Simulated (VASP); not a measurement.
Wanted: an ASE script for a VASP 6.6.1 run.

```yaml
Task: single point
Functional: LDA
Potentials_or_basis: VASP PAW LDA potentials, release 64 (Ge, Sc_sv)
Cutoff: 500 eV
k_mesh: 7 × 7 × 7
Occupations: gaussian, width 0.02 eV
Spin: no spin polarisation
Further_INCAR_settings: ALGO = Normal; EDIFF = 1.00e-07
```

The structure of ScGe lies in ScGe.cif:

```cif
data_ScGe
_cell_length_a 4.00969084
_cell_length_b 10.10167302
_cell_length_c 3.77495441
_cell_angle_alpha 90.00000000
_cell_angle_beta 90.00000000
_cell_angle_gamma 90.00000000
_space_group_name_H-M_alt 'Cmcm'
_space_group_name_Hall '-C 2c 2'
_space_group_IT_number 63
loop_
_space_group_symop_operation_xyz
'x,y,z'
'-x,-y,-z'
'-x,-y,z+1/2'
'x,y,-z+1/2'
'x,-y,-z'
'-x,y,z'
'-x,y,-z+1/2'
'x,-y,z+1/2'
'x+1/2,y+1/2,z'
'-x+1/2,-y+1/2,-z'
'-x+1/2,-y+1/2,z+1/2'
'x+1/2,y+1/2,-z+1/2'
'x+1/2,-y+1/2,-z'
'-x+1/2,y+1/2,z'
'-x+1/2,y+1/2,-z+1/2'
'x+1/2,-y+1/2,z+1/2'
loop_
_atom_site_label
_atom_site_type_symbol
_atom_site_symmetry_multiplicity
_atom_site_Wyckoff_symbol
_atom_site_fract_x
_atom_site_fract_y
_atom_site_fract_z
_atom_site_occupancy
Ge1 Ge 4 c 0.5000000000 0.0895071700 0.2500000000 1
Sc1 Sc 4 c 0.5000000000 0.3630092700 0.2500000000 1
```

The cell comes from a database or a generator and needn't be the stable form of this composition.

These files were run (other wordings do the same):

run.py

```python
from ase.calculators.vasp import Vasp
from ase.dft.bandgap import bandgap
from ase.io import read

atoms = read('ScGe.cif', primitive_cell=True, subtrans_included=False)
calc = Vasp(
    directory='calc',
    xc='lda',
    pp='LDA',
    setups='minimal',
    prec='Accurate',
    encut=500,
    ediff=1e-07,
    ismear=0,
    sigma=0.02,
    lreal=False,
    lasph=True,
    nelm=80,
    algo='Normal',
    isif=2,
    lwave=False,
    lcharg=True,
    lelf=True,
    lvhar=True,
    kpts=[7, 7, 7],
    gamma=True,
)
atoms.calc = calc

print('energy (eV):', atoms.get_potential_energy())
print('free energy (eV):', atoms.get_potential_energy(force_consistent=True))
print('forces (eV/A):')
print(atoms.get_forces())
print('stress (eV/A^3, Voigt):', atoms.get_stress())
print('Fermi level (eV):', calc.get_fermi_level())
gap, top, bottom = bandgap(calc)
print('band gap (eV):', gap, 'from (spin, k, band)', top, 'to', bottom)
```

Potentials or basis: VASP PAW LDA potentials, release 64 (Ge, Sc_sv).

Launch:

```bash
$ python run.py
```

It gave:

```
Pressure               : -5.0 GPa
Largest force          : 0.076 eV/Å
Band gap on the k mesh : none (metal or under the smearing width)
```

Run time: 57 s on 1 thread of Intel(R) Xeon(R) Platinum 8488C (Sapphire Rapids), on a shared host, peak memory 0.22 GiB.
